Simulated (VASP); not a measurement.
CrCoPt2, 4 atoms in the cell. The structure is tetragonal, space group P4/mmm (No. 123). Conventional cell: a = 3.827 Å, b = 3.827 Å, c = 3.754 Å, α = 90.00°, β = 90.00°, γ = 90.00°. Co (site symmetry 4/mmm) has 8 Pt at 2.68 Å and 4 Cr at 2.71 Å as nearest neighbours. Around Pt (site symmetry mmm) lie 4 Co at 2.68 Å and 4 Cr at 2.68 Å and 4 Pt at 2.71 Å. Around Cr (site symmetry 4/mmm) lie 8 Pt at 2.68 Å and 4 Co at 2.71 Å. 

| Property | Result |
| --- | --- |
| Program | VASP 6.6.1 |
| Task | single point |
| Functional | PBE |
| Potentials or basis | VASP PAW PBE potentials, release 64 (Co, Pt, Cr_pv) |
| Cutoff | 520 eV |
| k mesh | 9 × 9 × 9 |
| Occupations | fermi-dirac, width 0.1 eV |
| Spin | no spin polarisation |
| Dipole correction | no |
| Further INCAR settings | ALGO = Normal; EDIFF = 1e-07; NBANDS = 28 |

Potentials or basis: VASP PAW PBE potentials, release 64 (Co, Pt, Cr_pv).

Launch:

```console
$ cat potpaw_PBE.64/Co/POTCAR potpaw_PBE.64/Pt/POTCAR potpaw_PBE.64/Cr_pv/POTCAR > POTCAR
$ mpirun -np 1 vasp_std > vasp.out
```

Hardware: 1 thread of Intel(R) Xeon(R) 6975P-C (Granite Rapids) (shared host).

**Question.** How long does it take, and how much memory?

**Answer.** Run time: 66 s on 1 thread of Intel(R) Xeon(R) 6975P-C (Granite Rapids), with other jobs on the host, peak memory 0.25 GiB. Counts: scf iterations 18, k points 75.
